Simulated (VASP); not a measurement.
## TiTeS: equation of state with PBEsol

Crystal: TiTeS.

```
CELL_PARAMETERS angstrom
3.60350 0.00000 0.00000
-1.80175 3.12072 0.00000
0.00000 0.00000 6.52559
ATOMIC_POSITIONS crystal
Te 0.00000 0.00000 0.74701
Ti 0.33333 0.66667 0.03327
S 0.66667 0.33333 0.21972
```

The cell comes from a database or a generator and needn't be the stable form of this composition.

| Quantity | Value |
| --- | --- |
| Program | VASP 6.6.1 |
| Task | equation of state |
| Functional | PBEsol |
| Potentials or basis | VASP PAW PBE potentials, release 64 (Te, Ti_sv, S) |
| Cutoff | 520 eV |
| k mesh | 9 × 9 × 4 |
| Occupations | fermi-dirac, width 0.05 eV |
| Spin | no spin polarisation |

```json
{
 "Equilibrium volume": "23.61 Å³/atom",
 "Bulk modulus at fixed shape and positions": "78 GPa",
 "Pressure derivative of the bulk modulus": "4.1"
}
```

Energy against volume, from the lowest point:
```csv
volume (Å³/atom),energy (meV/atom)
22.994,3.91
23.483,0.00
23.972,1.19
24.461,6.96
24.950,16.86
25.440,30.46
25.929,47.40
```

All runs of the series together: 3.9 min on 1 thread of Intel(R) Xeon(R) 6975P-C (Granite Rapids), with other jobs on the host.

Caveat: the cell was scaled at fixed shape and fractional positions, which overstates the stiffness of a crystal with free parameters, most of all of layers and chains; the PAW data sets were made with another functional, which shifts forces and pressure a little; this functional lacks dispersion, which binds the layers, so the pressure and a relaxed spacing across them are unreliable. The run has no spin-orbit coupling, so splittings on Te are missing.
